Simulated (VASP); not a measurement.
# BaC2 (R-3m) in VASP: notebook

The runs below take BaC2 through single point, with PBE.

Program: VASP 6.6.1. These are calculated values, not measurements. Logs are shortened: lines on timing, memory, paths and dates and some standing lists are left out, and cuts for length are marked.

### Step 1. The structure

It takes space group R-3m (No. 166, trigonal). Conventional cell: a = 5.238 Å, b = 5.238 Å, c = 7.458 Å, α = 90.00°, β = 90.00°, γ = 120.00°. Ba (site symmetry -3m) is surrounded by 8 C at 3.08 to 3.10 Å. C (site symmetry 3m) is surrounded by 1 C at 1.27 Å.

The cell comes from a database or a generator and needn't be the stable form of this composition.

### Step 2. Single point, PBE

The input, INCAR:

```
ALGO = Normal ; EDIFF = 1E-7
ENCUT = 500 ; GGA = PE
ISIF = 2 ; ISMEAR = 0
LASPH = T ; LCHARG = F
LREAL = F ; LWAVE = F
NBANDS = 16 ; NELM = 60
PREC = Accurate ; SIGMA = 0.02
```

The input, KPOINTS:

```
k-points
0
Gamma
  3 3 3
```

The input, POSCAR:

```
BaC2
1.0
    2.6188173636      1.5119749098      2.4859528344
   -2.6188173636      1.5119749098      2.4859528344
    0.0000000000     -3.0239498197      2.4859528344
Ba C
1 2
Direct
    0.0000000000      0.0000000000      0.0000000000
    0.4150630000      0.4150630000      0.4150630000
    0.5849370000      0.5849370000      0.5849370000
```

Potentials or basis: VASP PAW PBE potentials, release 64 (Ba_sv_GW, C_GW).

Command:

```
$ cat potpaw_PBE.64/Ba_sv_GW/POTCAR potpaw_PBE.64/C_GW/POTCAR > POTCAR
$ mpirun -np 1 vasp_std > vasp.out
```

OUTCAR:

```text
EDIFF = 1E-7
   ENCUT = 500
   GGA = PE
   ISIF = 2
   ISMEAR = 0
   LASPH = T
   LREAL = F
   NELM = 60
   PREC = Accurate

 ion  position               nearest neighbor table
   1  0.000  0.000  0.000-
   2  0.415  0.415  0.415-   3 1.27
   3  0.585  0.585  0.585-   2 1.27

  LATTYP: Found a trigonal (rhomboedric) cell.
 ALAT       =     3.9146179899
 COS(alpha) =     0.1049204311

  Lattice vectors:

 A1 = (   2.6188173636,   1.5119749098,   2.4859528344)
 A2 = (  -2.6188173636,   1.5119749098,   2.4859528344)
 A3 = (   0.0000000000,  -3.0239498197,   2.4859528344)

Analysis of symmetry for initial positions (statically):
=====================================================================
 Subroutine PRICEL returns:
 Original cell was already a primitive cell.

 Routine SETGRP: Setting up the symmetry group for a
 trigonal (rhombohedral) supercell.

 Subroutine GETGRP returns: Found 12 space group operations
 (whereof 12 operations were pure point group operations)
 out of a pool of 12 trial point group operations.

The static configuration has the point symmetry D_3d.

Analysis of symmetry for dynamics (positions and initial velocities):
=====================================================================
 Subroutine PRICEL returns:
 Original cell was already a primitive cell.

 Routine SETGRP: Setting up the symmetry group for a
 trigonal (rhombohedral) supercell.

 Subroutine GETGRP returns: Found 12 space group operations
 (whereof 12 operations were pure point group operations)
 out of a pool of 12 trial point group operations.

The dynamic configuration has the point symmetry D_3d.

 Subroutine INISYM returns: Found 12 space group operations
 (whereof 12 operations are pure point group operations),
 and found     1 'primitive' translations

----------------------------------------------------------------------------------------

                                     Primitive cell

  volume of cell :      59.0601

  direct lattice vectors                    reciprocal lattice vectors
     2.618817364  1.511974910  2.485952834     0.190925876  0.110231106  0.134086749
    -2.618817364  1.511974910  2.485952834    -0.190925876  0.110231106  0.134086749
     0.000000000 -3.023949820  2.485952834     0.000000000 -0.220462212  0.134086749

  length of vectors
     3.914617990  3.914617990  3.914617990     0.258036515  0.258036515  0.258036515

  position of ions in fractional coordinates (direct lattice)
     0.000000000  0.000000000  0.000000000
     0.415063000  0.415063000  0.415063000
     0.584937000  0.584937000  0.584937000

  ion indices of the primitive-cell ions
   primitive index   ion index
                 1           1
                 2           2
                 3           3

----------------------------------------------------------------------------------------

 KPOINTS: k-points

Automatic generation of k-mesh.
 Grid dimensions read from file:
 generate k-points for:    3    3    3

 Generating k-lattice:

  Cartesian coordinates                     Fractional coordinates (reciprocal lattice)
     0.063641959  0.036743702  0.044695583     0.333333333 -0.000000000  0.000000000
    -0.063641959  0.036743702  0.044695583    -0.000000000  0.333333333  0.000000000
     0.000000000 -0.073487404  0.044695583     0.000000000  0.000000000  0.333333333

  Length of vectors
     0.086012172  0.086012172  0.086012172

  Shift w.r.t. Gamma in fractional coordinates (k-lattice)
     0.000000000  0.000000000  0.000000000

 Subroutine IBZKPT returns following result:
 ===========================================

 Found      6 irreducible k-points:

 Following reciprocal coordinates:
            Coordinates               Weight
  0.000000  0.000000  0.000000      1.000000
  0.333333  0.000000 -0.000000      6.000000
  0.333333  0.333333 -0.000000      6.000000
 -0.333333  0.333333  0.000000      6.000000
  0.333333  0.333333  0.333333      2.000000
 -0.333333  0.333333  0.333333      6.000000
   k-points           NKPTS =      6   k-points in BZ     NKDIM =      6   number of bands    NBANDS=     16
   number of dos      NEDOS =    301   number of ions     NIONS =      3
   total plane-waves  NPLWV =  27000
   dimension x,y,z NGX =    30 NGY =   30 NGZ =   30
   dimension x,y,z NGXF=    60 NGYF=   60 NGZF=   60
   ions per type =               1   2
   NGX,Y,Z   is equivalent  to a cutoff of  12.74, 12.74, 12.74 a.u.
   NGXF,Y,Z  is equivalent  to a cutoff of  25.48, 25.48, 25.48 a.u.
 SYSTEM =  unknown system
   PREC   = accura    normal or accurate (medium, high low for compatibility)
   ISTART =      0    job   : 0-new  1-cont  2-samecut
   ICHARG =      2    charge: 1-file 2-atom 10-const
   ISPIN  =      1    spin polarized calculation?
   LNONCOLLINEAR =      F non collinear calculations
   LSORBIT =      F    spin-orbit coupling
   LASPH  =      T    aspherical Exc in radial PAW
   ENCUT  =  500.0 eV  36.75 Ry    6.06 a.u.   7.14  7.14  7.14*2*pi/ulx,y,z
   NELM   =     60;   NELMIN=  2; NELMDL= -5     # of ELM steps
   EDIFF  = 0.1E-06   stopping-criterion for ELM
   LREAL  =      F    real-space projection
   EDIFFG = 0.1E-05   stopping-criterion for IOM
   NSW    =      0    number of steps for IOM
   IBRION =     -1    ionic relax: 0-MD 1-quasi-New 2-CG
   NFREE  =      0    steps in history (QN), initial steepest desc. (CG)
   ISIF   =      2    stress and relaxation
   ISYM   =      2    0-nonsym 1-usesym 2-fastsym
   POTIM  = 0.5000    time-step for ionic-motion
   TEBEG  =    0.0;   TEEND  =   0.0 temperature during run
   PSTRESS=    0.0 pullay stress
   NELECT =      18.0000    total number of electrons
   NUPDOWN=      -1.0000    fix difference up-down
   EMIN   =  10.00;   EMAX   =-10.00  energy-range for DOS
   EFERMI =   0.00;   METHOD = LEGACY
   ISMEAR =     0;   SIGMA  =   0.02  broadening in eV -4-tet -1-fermi 0-gaus
   EFERMI_NEDOS =   21; number of points for ismear=-14 and -15
   IALGO  =     38    algorithm
   IMIX   =      4    mixing-type and parameters
     AMIX     =   0.40;   BMIX     =  1.00
     AMIX_MAG =   1.60;   BMIX_MAG =  1.00
  volume/ion in A,a.u.               =      19.69       132.85
  Fermi-wavevector in a.u.,A,eV,Ry     =   1.101711  2.081932 16.514305  1.213767
  Thomas-Fermi vector in A             =   2.238143
   LORBIT       =      0    0 simple, 1 ext, 2 COOP (PROOUT), +10 PAW based schemes
   GGA     = PE    functional components
   LHFCALC =     F    Hartree Fock is set to
   AEXX    =    0.0000 exact exchange contribution
   IVDW    =     0    specifies the selected vdW correction
   LEPSILON=     F    determine dielectric tensor
   LRPA    =     F    only Hartree local field effects (RPA)
 non-spin polarized calculation
 Gauss-broadening in eV      SIGMA  =   0.02
  energy-cutoff  :      500.00
  volume of cell :       59.06
 maximum number of plane-waves:      1515
 NGX is ok and might be reduce to    30
   NGX = 15   NGY = 15   NGZ = 15

 number of electron      18.0000001 magnetization

 Free energy of the ion-electron system (eV)
  ---------------------------------------------------
  ext. energy  EPLUGINS =         0.00000000
  ---------------------------------------------------
  free energy    TOTEN  =       -21.27312244 eV

  energy without entropy =      -21.27312244  energy(sigma->0) =      -21.27312244

 E-fermi :   3.5275     XC(G=0):  -9.5653

 val. band max:        3.3472036821   @ k =  -0.3333   0.3333   0.3333
 cond. band min:       5.0514958067   @ k =   0.0000   0.0000   0.0000
 fundamental gap:      1.7042921246
 Fermi energy:         3.5274783558

 k-point     1 :       0.0000    0.0000    0.0000
  band No.  band energies     occupation
      1     -23.1083      2.00000
      2      -8.9641      2.00000
      3      -8.0112      2.00000
      4      -8.0112      2.00000
      5      -7.9045      2.00000
      6       1.0026      2.00000
      7       1.5560      2.00000
      8       2.7632      2.00000
      9       2.7632      2.00000
     10       5.0515      0.00000
     11       5.0515      0.00000
     12       8.8913      0.00000
     13       8.8913      0.00000
     14      10.7770      0.00000
     15      11.0642      0.00000
     16      11.8746      0.00000

 k-point     2 :       0.3333    0.0000   -0.0000
  band No.  band energies     occupation
      1     -23.0533      2.00000
      2      -9.5974      2.00000
      3      -7.9377      2.00000
      4      -7.9186      2.00000
      5      -7.6341      2.00000
      6      -0.2128      2.00000
      7       1.7577      2.00000
      8       2.3975      2.00000
      9       2.8135      2.00000
     10       5.9244      0.00000
     11       7.7158      0.00000
     12       8.0758      0.00000
     13       9.4988      0.00000
     14      10.2715      0.00000
     15      10.8052      0.00000
     16      11.3772      0.00000

 k-point     3 :       0.3333    0.3333   -0.0000
  band No.  band energies     occupation
      1     -23.0031      2.00000
      2      -9.2417      2.00000
      3      -8.4842      2.00000
      4      -8.0745      2.00000
      5      -7.8167      2.00000
      6      -0.0909      2.00000
      7       1.8977      2.00000
      8       2.2856      2.00000
      9       2.5402      2.00000
     10       6.6786      0.00000
     11       7.7644      0.00000
     12       7.7951      0.00000
     13       9.5269      0.00000
     14       9.5572      0.00000
     15      10.5732      0.00000
     16      11.9419      0.00000

 k-point     4 :      -0.3333    0.3333    0.0000
  band No.  band energies     occupation
      1     -23.0013      2.00000
      2      -9.3731      2.00000
      3      -8.5737      2.00000
      4      -7.8372      2.00000
      5      -7.8128      2.00000
      6       0.2155      2.00000
      7       1.2493      2.00000
      8       2.3904      2.00000
      9       2.4367      2.00000
     10       6.6261      0.00000
     11       8.4653      0.00000
     12       8.7825      0.00000
     13       9.4515      0.00000
     14       9.7691      0.00000
     15      11.2029      0.00000
     16      11.2031      0.00000

 k-point     5 :       0.3333    0.3333    0.3333
  band No.  band energies     occupation
      1     -22.9565      2.00000
      2      -9.0772      2.00000
      3      -8.3552      2.00000
      4      -8.3552      2.00000
      5      -8.0406      2.00000
      6      -0.4520      2.00000
      7       1.1441      2.00000
      8       1.1441      2.00000
      9       2.7376      2.00000
     10       8.5909      0.00000
     11       8.5909      0.00000
     12       9.3972      0.00000
     13       9.3972      0.00000
     14      10.3816      0.00000
     15      11.6497      0.00000
     16      12.0506      0.00000

 k-point     6 :      -0.3333    0.3333    0.3333
  band No.  band energies     occupation
      1     -22.9532      2.00000
      2      -9.0356      2.00000
      3      -8.4614      2.00000
      4      -8.3766      2.00000
      5      -8.0741      2.00000
      6      -0.5422      2.00000
      7       1.2625      2.00000
      8       1.4477      2.00000
      9       3.3472      2.00000
     10       7.8433      0.00000
     11       8.7053      0.00000
     12       9.0535      0.00000
     13      10.1357      0.00000
     14      10.2812      0.00000
     15      10.7002      0.00000
     16      11.1126      0.00000

------------------------ aborting loop because EDIFF is reached ----------------------------------------

  FORCE on cell =-STRESS in cart. coord.  units (eV):
  Direction    XX          YY          ZZ          XY          YZ          ZX
  --------------------------------------------------------------------------------------
  -------------------------------------------------------------------------------------
  Total       -0.2753671     -0.2753671     -0.3263485      0.0000000      0.0000000      0.0000000
  in kB       -7.4701395     -7.4701395     -8.8531579      0.0000000      0.0000000      0.0000000
  external PRESSURE =      -7.9311456 kB  Pullay stress =       0.0000000 kB

 VOLUME and BASIS-vectors are now :
 -----------------------------------------------------------------------------
  energy-cutoff  :      500.00
  volume of cell :       59.06
      direct lattice vectors                 reciprocal lattice vectors
     2.618817364  1.511974910  2.485952834     0.190925876  0.110231106  0.134086749
    -2.618817364  1.511974910  2.485952834    -0.190925876  0.110231106  0.134086749
     0.000000000 -3.023949820  2.485952834     0.000000000 -0.220462212  0.134086749

 POSITION                                       TOTAL-FORCE (eV/Angst)
 -----------------------------------------------------------------------------------
      0.00000      0.00000      0.00000         0.000000      0.000000      0.000000
      0.00000     -0.00000      3.09548         0.000000     -0.000000      0.097338
      0.00000     -0.00000      4.36238         0.000000      0.000000     -0.097338
 -----------------------------------------------------------------------------------
    total drift:                                0.000000     -0.000000     -0.000000

  FREE ENERGIE OF THE ION-ELECTRON SYSTEM (eV)
  ---------------------------------------------------
  free  energy   TOTEN  =       -21.2731224450 eV

  energy  without entropy=      -21.2731224450  energy(sigma->0) =      -21.27312244
```

It took 28 s on 1 thread of Intel Xeon Platinum 8175M at 2.50GHz (Skylake/Cascade Lake), shared host; peak memory 0.17 GiB.

Results:

| Property | Result |
| --- | --- |
| Free energy | -21.2731 eV |
| Pressure | -0.8 GPa |
| Largest force | 0.097 eV/Å |
| Band gap on the k mesh | 1.70 eV, indirect (least direct gap 2.29 eV) |

Forces in eV/Å, atoms in the order of the input:
```
Ba   0.000  0.000  0.000
C    0.000  0.000  0.097
C    0.000  0.000 -0.097
```

Levels at points of the mesh, in eV from the valence-band top:
```csv
k point,band 7,band 8,band 9,band 10,band 11,band 12
"(0.00, 0.00, 0.00)",-1.79,-0.58,-0.58,1.70,1.70,5.54
```

Caveat: the k mesh is coarse (spacing up to 0.54 Å⁻¹), so the values aren't converged; the cutoff is under 1.25 times the usual one of these potentials, so pressure, stress and relaxed cells hold a basis-set (Pulay) error; spin-orbit coupling is left out, which moves the levels of the heavy elements; an odd mesh through Γ misses points on the zone boundary, where band edges often lie.

### Step 3. Single point, PBE

The input, INCAR:

```
ALGO = Fast ; EDIFF = 1E-7
ENCUT = 500 ; GGA = PE
ISIF = 2 ; ISMEAR = 0
LASPH = True ; LCHARG = False
LREAL = False ; LWAVE = False
NBANDS = 16 ; NELM = 60
PREC = Accurate ; SIGMA = 0.02
```

KPOINTS is that of step 2.

POSCAR is that of step 2.

Potentials or basis: VASP PAW PBE potentials, release 64 (Ba_sv_GW, C_GW).

Command:

```
$ cat potpaw_PBE.64/Ba_sv_GW/POTCAR potpaw_PBE.64/C_GW/POTCAR > POTCAR
$ mpirun -np 1 vasp_std > vasp.out
```

It took 19 s on 1 thread of Intel Xeon Platinum 8488C (Sapphire Rapids), shared host; peak memory 0.16 GiB.

It converged, with:

- Free energy: -21.2731 eV
- Pressure: -0.8 GPa
- Largest force: 0.096 eV/Å
- Band gap on the k mesh: 1.70 eV, indirect (least direct gap 2.29 eV)

Forces in eV/Å, atoms in the order of the input:
```
Ba   0.000  0.000  0.000
C    0.000  0.000  0.096
C    0.000  0.000 -0.096
```

Stress tensor (GPa, compression positive):
```
-0.75  0.00  0.00
 0.00 -0.75  0.00
 0.00  0.00 -0.88
```

Levels at points of the mesh, in eV from the valence-band top:
```tsv
k point	band 6	band 7	band 8	band 9	band 10	band 11	band 12	band 13
(0.00, 0.00, 0.00)	-2.34	-1.79	-0.58	-0.58	1.70	1.70	5.54	5.54
```

Caveat: the k mesh is coarse (spacing up to 0.54 Å⁻¹), so the values aren't converged; the cutoff is under 1.25 times the usual one of these potentials, so pressure, stress and relaxed cells hold a basis-set (Pulay) error; spin-orbit coupling is left out, which moves the levels of the heavy elements; an odd mesh through Γ misses points on the zone boundary, where band edges often lie.

(Continued in part 2 of 2.)
